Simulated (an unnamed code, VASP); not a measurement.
# ZrSeBr in two plane-wave programs

Wanted: the spread between two codes on one cell, functional and k mesh. The cell is invented: other elements were put on sites of a known structure type. It may not be a known or stable phase. The cell comes out of the VASP series on this material, whose earlier steps may have relaxed, scaled or displaced it; both programs get it as it stands.

Program: the unnamed code. Level of theory: plane waves, with VASP 6.6.1 beside it; band structure at BLYP and electric field gradients at BLYP. Results are calculated unless marked as measured.

**1. Starting point**

The structure is hexagonal, space group P-6m2 (No. 187). Conventional cell: a = 5.076 Å, b = 5.076 Å, c = 3.212 Å, α = 90.00°, β = 90.00°, γ = 120.00°. Nearest to Zr lie 2 Zr at 3.21 Å and 6 Se at 3.34 Å and 6 Br at 3.34 Å. Nearest to Se lie 3 Br at 2.93 Å and 6 Zr at 3.34 Å. Nearest to Br lie 3 Se at 2.93 Å and 6 Zr at 3.34 Å. Farther neighbours and most contacts between anions are not listed.

**2. The unnamed code: band structure, BLYP**

The unnamed code runs on its PAW soft_1 files.

The same path points are solved in both programs, so levels can be compared one by one.

Input file input.yaml:

```yaml
crystal:
  lattice:
    - [5.0760089739, 0.0, 0.0]
    - [-2.538004487, 4.3959527212, 0.0]
    - [0.0, 0.0, 3.2121108523]
  atoms:
    - { symbol: Zr, position: [0.0, 0.0, 0.5] }
    - { symbol: Se, position: [0.33333333, 0.66666667, 0.0] }
    - { symbol: Br, position: [0.66666667, 0.33333333, 0.0] }
hamiltonian:
  xc: blyp
  pseudopotentials: { kind: paw, paw: { folder: soft_1 } }
kpoints:
  mp_grid: { grid: [5, 5, 7] }
  band_path:
    path:
      - [0.0, 0.0, 0.0]
      - [0.13333, 0.0, 0.0]
      - [0.3, 0.0, 0.0]
      - [0.46667, 0.0, 0.0]
      - [0.46667, 0.06667, 0.0]
      - [0.41111, 0.17778, 0.0]
      - [0.35556, 0.28889, 0.0]
      - [0.28889, 0.28889, 0.0]
      - [0.17778, 0.17778, 0.0]
      - [0.06667, 0.06667, 0.0]
      - [0.0, 0.0, 0.03333]
      - [0.0, 0.0, 0.2]
      - [0.0, 0.0, 0.36667]
      - [0.0, 0.0, 0.5]
      - [0.16667, 0.0, 0.5]
      - [0.3, 0.0, 0.5]
      - [0.46667, 0.0, 0.5]
      - [0.46667, 0.06667, 0.5]
      - [0.41111, 0.17778, 0.5]
      - [0.35556, 0.28889, 0.5]
      - [0.28889, 0.28889, 0.5]
      - [0.17778, 0.17778, 0.5]
      - [0.06667, 0.06667, 0.5]
      - [0.5, 0.0, 0.46667]
      - [0.5, 0.0, 0.3]
      - [0.5, 0.0, 0.13333]
      - [0.33333, 0.33333, 0.0]
      - [0.33333, 0.33333, 0.16667]
      - [0.33333, 0.33333, 0.33333]
      - [0.33333, 0.33333, 0.5]
    npoints: 1
scf:
  occupations: { method: gaussian, width: 0.05 }
  n_extra_bands: 7
output:
  forces: true
  stress: true
  eigenvalues: true
```

On the command line:

```console
$ dft run input.yaml --threads 2 --pin off --max-ram 4608MiB --backend cpu --events-out ev --progress --plain --runs-dir out
```

Numbers of over 12 decimals in the logs are rounded to 6 here.

Output:

```text
scf.n_extra_bands = 7 over 18 filled bands (N_el = 35.0): the run solves 25 bands
Engine: dft, aarch64-unknown-linux-gnu
Pseudopotentials: kind: paw
Pseudopotential: Zr, paw, valence charge 12, recommended cutoff 420 eV (normal), soft_1/Zr.paw
Pseudopotential: Se, paw, valence charge 16, recommended cutoff 420 eV (normal), soft_1/Se.paw
Pseudopotential: Br, paw, valence charge 7, recommended cutoff 420 eV (normal), soft_1/Br.paw
Functional definition: BLYP
  parameter beta = 0.0042
  parameter a = 0.04918
  parameter b = 0.132
  parameter c = 0.2533
  parameter d = 0.349
  exchange = b88_x(beta = beta)
  correlation = lyp_c(a = a, b = b, c = c, d = d)
Crystal: 3 atoms, lattice volume = 71.675 Å³
Basis set: ecut = 420 eV, 1433 PW (Γ), exchange–correlation on 72×72×48 points (8 copies of the dense FFT grid, shifted against one another)
Bands: 25, of which v1, the nominal top of the filled ones, is band 18 counted from 1 (17 counted from 0)
Symmetry: 12 space group operations
Space group: P-6m2 (ITA 187), of the structure as read, at distance tolerance 4.2e-5 Å
k-points: 20 of 175 (time reversal used)
Non-local potential: Zr, projectors of the file, l = 0: 3, l = 1: 2, l = 2: 2, l = 3: 1
Non-local potential: Se, projectors of the file, l = 0: 2, l = 1: 2, l = 2: 3, l = 3: 1
Non-local potential: Br, projectors of the file, l = 0: 2, l = 1: 2, l = 2: 2
PAW form: soft (Blöchl's): semilocal exchange-correlation on the pseudo side does not see the compensation charge
PAW frozen core: Zr, regenerated for the run's functional, and the local potential with it (the file was generated under x = pbe(κ = 0.804, μ = 0.219515), c = pbe(β = 0.066725))
PAW frozen core: Se, regenerated for the run's functional, and the local potential with it (the file was generated under x = pbe(κ = 0.804, μ = 0.219515), c = pbe(β = 0.066725))
PAW frozen core: Br, regenerated for the run's functional, and the local potential with it (the file was generated under x = pbe(κ = 0.804, μ = 0.219515), c = pbe(β = 0.066725))
PAW one-centre angular grid: Zr, 590 points (default); XC on 64 Gauss nodes
PAW one-centre angular grid: Se, 590 points (default); XC on 64 Gauss nodes
PAW one-centre angular grid: Br, 110 points (default); XC on 64 Gauss nodes
Initial density: superposition of atomic densities (chi_scale 0.1, normalization cell, long waves kept (reshape's long-wave potential 0.00 eV rms))
Initial wavefunctions: pseudopotential atomic-orbital guess
Functional: x = b88, c = lyp
SCF iter   1: F=—  HF=-12476.028141 eV  |F-HF|=—  |Δ(HF+E_count)|=         —  Δρ=1.31e-1  dr2=4.15e1  ethr=3.10e-3  ⟨swp⟩=6.3  Hψ=2208  notcnv=0  defer=1
preconditioner: auto → none  [metal: Δε(μ)=0.031 eV  Ē_g=7.679 eV  σ=0.050 eV  W_gap=0.33  n_scr=8 (ndim 8)  ℏωp=18.1 eV  f_vac=0.000  D(μ)=4.05/eV (n_scr^D=44)  sad-step TF]
SCF iter   2: F=—  HF=-12474.722075 eV  |F-HF|=—  |Δ(HF+E_count)|=    1.31e0  Δρ=1.12e-1  dr2=3.09e1  ethr=3.10e-3  ⟨swp⟩=2.0  Hψ=762  notcnv=0  defer=42
SCF iter   3: F=—  HF=-12471.969047 eV  |F-HF|=—  |Δ(HF+E_count)|=    2.75e0  Δρ=4.82e-2  dr2=5.06e0  ethr=3.10e-3  ⟨swp⟩=2.6  Hψ=703  notcnv=0  defer=42
SCF iter   4: F=—  HF=-12471.529089 eV  |F-HF|=—  |Δ(HF+E_count)|=   4.40e-1  Δρ=1.66e-2  dr2=5.74e-1  ethr=3.10e-3  ⟨swp⟩=2.0  Hψ=777  notcnv=0  defer=44
SCF iter   5: F=—  HF=-12471.475694 eV  |F-HF|=—  |Δ(HF+E_count)|=   5.34e-2  Δρ=5.90e-3  dr2=3.14e-2  ethr=1.64e-3  ⟨swp⟩=2.0  Hψ=571  notcnv=0  defer=44
SCF iter   6: F=—  HF=-12471.469814 eV  |F-HF|=—  |Δ(HF+E_count)|=   5.88e-3  Δρ=2.26e-3  dr2=8.71e-3  ethr=8.97e-5  ⟨swp⟩=2.2  Hψ=947  notcnv=0  defer=44
SCF iter   7: F=—  HF=-12471.469868 eV  |F-HF|=—  |Δ(HF+E_count)|=   5.37e-5  Δρ=2.42e-4  dr2=3.87e-5  ethr=2.49e-5  ⟨swp⟩=1.9  Hψ=567  notcnv=0  defer=44
SCF iter   8: F=—  HF=-12471.469943 eV  |F-HF|=—  |Δ(HF+E_count)|=   7.51e-5  Δρ=7.15e-5  dr2=3.81e-6  ethr=1.10e-7  ⟨swp⟩=2.0  Hψ=803  notcnv=0  defer=44
SCF iter   9: F=—  HF=-12471.469945 eV  |F-HF|=—  |Δ(HF+E_count)|=   1.90e-6  Δρ=2.52e-5  dr2=3.30e-7  ethr=1.09e-8  ⟨swp⟩=2.0  Hψ=782  notcnv=0  defer=44
SCF iter  10: F=—  HF=-12471.469945 eV  |F-HF|=—  |Δ(HF+E_count)|=   2.62e-7  Δρ=1.05e-5  dr2=2.42e-7  ethr=2.86e-10  ⟨swp⟩=10.3  Hψ=2619  notcnv=0
SCF iter  11: F=-12471.469945 eV  HF=-12471.469945 eV  |F-HF|=3.24e-10  |Δ(HF+E_count)|=   1.53e-8  Δρ=1.34e-6  dr2=1.06e-9  ethr=2.86e-10  ⟨swp⟩=3.0  Hψ=1553  notcnv=0
SCF 1 converged in 11 iterations: F = -12471.469945 eV  dr2 = 1.06e-9
  greatest PAW one-centre occupation: 1.000 electrons in one spin orbital (limit 2), on the Se atom at site 1 (counted from 0), in its partial waves of l = 2
NSCF: frozen V_eff on 30 k-points
SCF converged after 11 iterations
Free energy (F): -12471.469945 eV
Harris-Foulkes:  -12471.469945 eV  (|F-HF|=3.24e-10)
Internal energy: -12471.465280 eV  (E = F + TS)
E sigma→0 (E₀):  -12471.467613 eV
Entropy (-TS):   -0.004665 eV (-1.555 meV/atom)
Fermi energy:    10.941557 eV
--- Per-component energies (eV) ---
  E_band       = -475.999146
  E_kinetic    = 556.815405
  E_local      = -3525.697814  (includes V_loc(G=0)·N_el)
  E_nonlocal   = -228.947193
  E_hartree    = 1691.348924
  E_xc         = -429.985250
  E_vxc        = -371.995616  (∫ρ·V_xc dr)
  E_paw        = -7449.581256  (= ΣΔE_a)
  E_vpaw       = -288.871238  (= ΣTr[D̂ρ^β])
  E_aug_tail   = -0.000405  (compensation charges beyond the density's cutoff)
  E_ewald      = -3085.835778
  E_core_change = 0.418085  (= ΣΔE_core)
  E_smearing   = -0.004665  (= −TS)
  E_closure    = -0.000000  (closes the sum)
  Σ components = -12471.469945   (vs F -12471.469945, Δ=0.00e0)
--- Forces (eV/Å), atoms counted from 1 ---
  atom   1  Zr     0.00000000    -0.00000000     0.00000000
  atom   2  Se     0.00000000     0.00000000     0.00000000
  atom   3  Br     0.00000000     0.00000000     0.00000000
  max |Σ_I F_I| component: 1.48e-16 eV/Å
--- Stress (GPa, compression-positive) ---
        0.035350      -0.000000       0.000000
       -0.000000       0.035350       0.000000
        0.000000       0.000000      -0.064871
  P = ⅓ Tr σ = 0.0019 GPa (0.019 kbar)
--- Band table (eV; the first three rows and the last of 20) ---
  k-point 0: bands = [... 14 lower, 8.3166, 8.5555, 8.7802, 11.6522, 11.8122, 12.3300, 12.3300, 12.4427, ... 3 higher]
  k-point 1: bands = [... 14 lower, 8.2464, 8.2464, 9.2102, 10.4131, 12.0422, 12.0422, 12.4402, 12.4402, ... 3 higher]
  k-point 2: bands = [... 14 lower, 8.0555, 8.0555, 8.5900, 10.9915, 11.3905, 11.3905, 12.5220, 12.5220, ... 3 higher]
  k-point 19: bands = [... 14 lower, 6.6861, 8.3067, 10.9046, 11.1214, 11.3370, 11.4706, 11.9131, 12.0860, ... 3 higher]
```

The job ended after 7.5 s (2 threads of Arm Neoverse N1, shared host; peak memory 0.36 GiB; 14 s of CPU time).

Reading the cycles: dr2 is the Hartree energy of the density residual (eV), the measure of convergence; HF is the Harris–Foulkes estimate of the energy, which meets the free energy F at convergence.

**3. VASP: band structure, BLYP**

The same cell, functional (in two slightly different forms), mesh and smearing now go to VASP, with its own data sets and cutoff.

Lines of VASP's logs that name or quote its potential files are left out.

Input file INCAR:

```
SYSTEM = ZrSeBr
PREC = Accurate
ENCUT = 400
EDIFF = 1E-06
NELM = 100
ISMEAR = 0
SIGMA = 0.05
LREAL = .FALSE.
ALGO = Normal
GGA = B5
ALDAX = 1
AGGAX = 1
AGGAC = 1
ALDAC = 0
NBANDS = 25
LORBIT = 11
LWAVE = .FALSE.
LCHARG = .FALSE.
```

Input file POSCAR:

```
ZrSeBr
1.0
    5.0760089739      0.0000000000      0.0000000000
   -2.5380044870      4.3959527212      0.0000000000
    0.0000000000      0.0000000000      3.2121108523
Zr Se Br
1 1 1
Direct
    0.0000000000      0.0000000000      0.5000000000
    0.3333333300      0.6666666700      0.0000000000
    0.6666666700      0.3333333300      0.0000000000
```

Input file KPOINTS:

```
Automatic mesh
0
Gamma
5 5 7
0 0 0
```

Input file KPOINTS_OPT:

```
Line mode
16
Line-mode
Reciprocal
  0.00000000   0.00000000   0.00000000 GAMMA
  0.50000000   0.00000000   0.00000000 M

  0.50000000   0.00000000   0.00000000 M
  0.33333333   0.33333333   0.00000000 K

  0.33333333   0.33333333   0.00000000 K
  0.00000000   0.00000000   0.00000000 GAMMA

  0.00000000   0.00000000   0.00000000 GAMMA
  0.00000000   0.00000000   0.50000000 A

  0.00000000   0.00000000   0.50000000 A
  0.50000000   0.00000000   0.50000000 L

  0.50000000   0.00000000   0.50000000 L
  0.33333333   0.33333333   0.50000000 H

  0.33333333   0.33333333   0.50000000 H
  0.00000000   0.00000000   0.50000000 A

  0.50000000   0.00000000   0.50000000 L
  0.50000000   0.00000000   0.00000000 M

  0.33333333   0.33333333   0.00000000 K
  0.33333333   0.33333333   0.50000000 H
```

Potentials, in the order of the species: Zr_sv, Se and Br (PBE family, release 64).

On the command line:

```console
$ mpirun -np 1 vasp_std
```

Output:

```text
[banner, memory and clock lines left out]
running    1 mpi-ranks, on    1 nodes
 distrk:  each k-point on    1 cores,    1 groups
 distr:  one band on    1 cores,    1 groups

 POSCAR found type information on POSCAR ZrSeBr
 POSCAR found :  3 types and       3 ions
|                                                                             |
|               ----> ADVICE to this user running VASP <----                  |
|                                                                             |
|     You enforced a specific xc type in the INCAR file but a different       |
|     [... a line on the potential file left out ...]
|     I HOPE YOU KNOW WHAT YOU ARE DOING!                                     |
|                                                                             |

 LDA part: xc-table for (Slater(with rela. corr.)+VWN5), standard interpolation
 POSCAR, INCAR and KPOINTS ok, starting setup
 FFT: planning ... GRIDC
 FFT: planning ... GRID_SOFT
 FFT: planning ... GRID
 WAVECAR not read
 entering main loop
       N       E                     dE             d eps       ncg     rms          rms(c)
DAV:   1     0.145111193818E+03    0.14511E+03   -0.10019E+04  1000   0.727E+02
DAV:   2    -0.332892333171E+01   -0.14844E+03   -0.14153E+03  1243   0.211E+02
DAV:   3    -0.135613221593E+02   -0.10232E+02   -0.10064E+02  1662   0.454E+01
DAV:   4    -0.137869957227E+02   -0.22567E+00   -0.22466E+00  1199   0.591E+00
DAV:   5    -0.137917242081E+02   -0.47285E-02   -0.47275E-02  1452   0.653E-01    0.102E+01
DAV:   6    -0.120937205958E+02    0.16980E+01   -0.11255E+01  1090   0.929E+00    0.613E+00
DAV:   7    -0.117631579147E+02    0.33056E+00   -0.22545E+00  1079   0.472E+00    0.353E+00
DAV:   8    -0.117811624892E+02   -0.18005E-01   -0.90195E-01  1158   0.266E+00    0.183E+00
DAV:   9    -0.117149031573E+02    0.66259E-01   -0.39099E-01  1079   0.181E+00    0.474E-01
DAV:  10    -0.117089680469E+02    0.59351E-02   -0.26519E-02  1203   0.548E-01    0.145E-01
DAV:  11    -0.117096903190E+02   -0.72227E-03   -0.29752E-03  1185   0.179E-01    0.158E-01
DAV:  12    -0.117091839105E+02    0.50641E-03   -0.37278E-03  1126   0.167E-01    0.597E-02
DAV:  13    -0.117091332250E+02    0.50685E-04   -0.15155E-04  1242   0.506E-02    0.175E-02
DAV:  14    -0.117091277934E+02    0.54316E-05   -0.49425E-05  1170   0.242E-02    0.925E-03
DAV:  15    -0.117091273205E+02    0.47297E-06   -0.41477E-06  1170   0.855E-03
   1 F= -.11709127E+02 E0= -.11706870E+02  d E =-.451528E-02
 Start KPOINTS_OPT (optional k-point list driver)
k-point batch [1-20\144]
       N       E                     dE             ncg
DAV:   1    -0.875634792607E+03   -0.61813E+04     1000
DAV:   2    -0.386961677303E+04   -0.29940E+04     1279
DAV:   3    -0.407553753220E+04   -0.20592E+03     1623
DAV:   4    -0.408048115196E+04   -0.49436E+01     1239
DAV:   5    -0.408058291272E+04   -0.10176E+00     1455
DAV:   6    -0.408058553700E+04   -0.26243E-02     1320
DAV:   7    -0.408058561340E+04   -0.76403E-04     1375
DAV:   8    -0.408058561654E+04   -0.31347E-05      984
DAV:   9    -0.408058561666E+04   -0.12412E-06      918
[...]
k-point batch [141-144\144]
       N       E                     dE             ncg
DAV:   1     0.854728595090E+04   -0.34323E+04      200
DAV:   2     0.800832838368E+04   -0.53896E+03      236
DAV:   3     0.796614951531E+04   -0.42179E+02      365
DAV:   4     0.796494722714E+04   -0.12023E+01      244
DAV:   5     0.796493526403E+04   -0.11963E-01      264
DAV:   6     0.796493514312E+04   -0.12091E-03      247
DAV:   7     0.796493514053E+04   -0.25864E-05      264
DAV:   8     0.796493514048E+04   -0.55074E-07      183
```

Parts of OUTCAR (step 3):

```text
ion  position               nearest neighbor table
   1  0.000  0.000  0.500-   2 3.34   3 3.34   2 3.34   3 3.34   2 3.34   2 3.34   3 3.34   3 3.34
                             3 3.34   3 3.34   2 3.34   2 3.34
   2  0.333  0.667  0.000-   1 3.34   1 3.34   1 3.34   1 3.34   1 3.34   1 3.34
   3  0.667  0.333  0.000-   1 3.34   1 3.34   1 3.34   1 3.34   1 3.34   1 3.34

  LATTYP: Found a hexagonal cell.
 ALAT       =     5.0760089739
 C/A-ratio  =     0.6328024377

 Subroutine GETGRP returns: Found 12 space group operations
 (whereof 12 operations were pure point group operations)

The static configuration has the point symmetry D_3h.

 Found     20 irreducible k-points:

   k-points           NKPTS =     20   k-points in BZ     NKDIM =     20   number of bands    NBANDS=     25

   dimension x,y,z NGX =    36 NGY =   36 NGZ =   24
   dimension x,y,z NGXF=    72 NGYF=   72 NGZF=   48

   ENCUT  =  400.0 eV  29.40 Ry    5.42 a.u.   8.28  8.28  5.24*2*pi/ulx,y,z

   NELECT =      25.0000    total number of electrons

 k-points in reciprocal lattice and weights: Automatic mesh
   0.00000000  0.00000000  0.00000000       0.006
   0.20000000  0.00000000  0.00000000       0.034
   0.40000000  0.00000000  0.00000000       0.034
   0.20000000  0.20000000  0.00000000       0.034
   0.40000000  0.20000000  0.00000000       0.034
   0.00000000  0.00000000  0.14285714       0.011
   0.20000000  0.00000000  0.14285714       0.069
   0.40000000  0.00000000  0.14285714       0.069
   0.20000000  0.20000000  0.14285714       0.069
[...]
0.20000000  0.20000000  0.42857143       0.069
   0.40000000  0.20000000  0.42857143       0.069

 average (electrostatic) potential at core
       1 -78.9976       2 -51.9797       3 -59.6355

 E-fermi :   6.9896

 k-point     1 :       0.0000    0.0000    0.0000
  band No.  band energies     occupation
    ...
      8       0.9432      2.00000
      9       4.3643      2.00000
     10       4.3643      2.00000
     11       4.6109      2.00000
     12       4.8259      2.00000
     13       7.7084      0.00000
     14       7.8956      0.00000
     15       8.3779      0.00000
     16       8.3779      0.00000
     17       8.5006      0.00000
    ...

 k-point     2 :       0.2000    0.0000    0.0000
  band No.  band energies     occupation
    ...
      8       1.2599      2.00000
      9       3.5236      2.00000
     10       4.5545      2.00000
     11       4.8323      2.00000
     12       5.2109      2.00000
     13       7.4781      0.00000
     14       8.1022      0.00000
     15       8.4798      0.00000
     16       8.5025      0.00000
     17       8.7561      0.00000
    ...

 k-point     3 :       0.4000    0.0000    0.0000
  band No.  band energies     occupation
    ...
      8       1.1674      2.00000
      9       4.2374      2.00000
     10       4.8566      2.00000
     11       4.8609      2.00000
     12       5.3512      2.00000
     13       7.1207      0.00021
     14       7.3970      0.00000
     15       8.4466      0.00000
     16       8.8331      0.00000
     17       9.2015      0.00000
    ...

  Total        0.0025032      0.0025032     -0.0024778     -0.0000000     -0.0000000     -0.0000000
  in kB        0.0559545      0.0559545     -0.0553863     -0.0000000     -0.0000000     -0.0000000
  external PRESSURE =       0.0188409 kB  Pullay stress =       0.0000000 kB

  energy-cutoff  :      400.00
  volume of cell :       71.67
      direct lattice vectors                 reciprocal lattice vectors
     5.076008974  0.000000000  0.000000000     0.197005168  0.113740987  0.000000000
    -2.538004487  4.395952721  0.000000000     0.000000000  0.227481973  0.000000000
     0.000000000  0.000000000  3.212110852     0.000000000  0.000000000  0.311321759

 POSITION                                       TOTAL-FORCE (eV/Angst)
 -----------------------------------------------------------------------------------
      0.00000      0.00000      1.60606         0.000000     -0.000000      0.000000
     -0.00000      2.93064      0.00000         0.000000     -0.000000      0.000000
      2.53800      1.46532      0.00000        -0.000000      0.000000      0.000000
 -----------------------------------------------------------------------------------
    total drift:                               -0.000007      0.000004     -0.000000

  FREE ENERGIE OF THE ION-ELECTRON SYSTEM (eV)
  ---------------------------------------------------
  free  energy   TOTEN  =       -11.7091273205 eV

  energy  without entropy=      -11.7046120450  energy(sigma->0) =      -11.70686968

 total charge
# of ion       s       p       d       tot
------------------------------------------
    1        2.113   5.908   1.548   9.568
    2        1.517   2.223   0.036   3.776
    3        1.669   3.199   0.043   4.910
--------------------------------------------------
tot          5.299  11.329   1.626  18.254

[... 3 further parts left out ...]
```

Spin-orbit coupling is off here; it would split degenerate levels.

**4. Side by side**

Known differences besides the PAW data sets themselves: the data sets hold 35 valence electrons in the unnamed code (PAW soft_1 files) and 25 in VASP; the cutoff is 420 eV in the unnamed code and 400 eV in VASP; the unnamed code makes its cores anew for this functional, VASP keeps those of its PBE data sets; VASP leaves aspherical gradient terms in its spheres out (LASPH is not set), the unnamed code keeps them; VASP's log shows a relativistic correction to its local exchange, the unnamed code's none. Total energies have different zeros and are not compared.

The two programs side by side:

| quantity | unnamed code | VASP | difference |
| --- | --- | --- | --- |
| pressure (GPa) | 0.00 | 0.00 | 0.00 |

Levels from 3 eV below to 2 eV above the Fermi level differ by 7 meV r.m.s. and 35 meV at most; each VASP level is matched to the nearest of the unnamed code, which flatters the figure a little. The unnamed code's pressure holds a Pulay correction of 0.01 GPa; VASP's holds none.

[end of part 1 of 2]

[Lines on the potential files, build, host, timing and source positions are cut from VASP's logs without a mark.]

[Logs are printed without paths, hosts, clocks, repeated set-up lines and the standing remarks that a program may print on its own settings, such as how far it seeks lower states.]

[Hosts, paths, dates, database ids (printed as entryN), source tags and the programs' standing remarks are cut or masked in the printed files.]
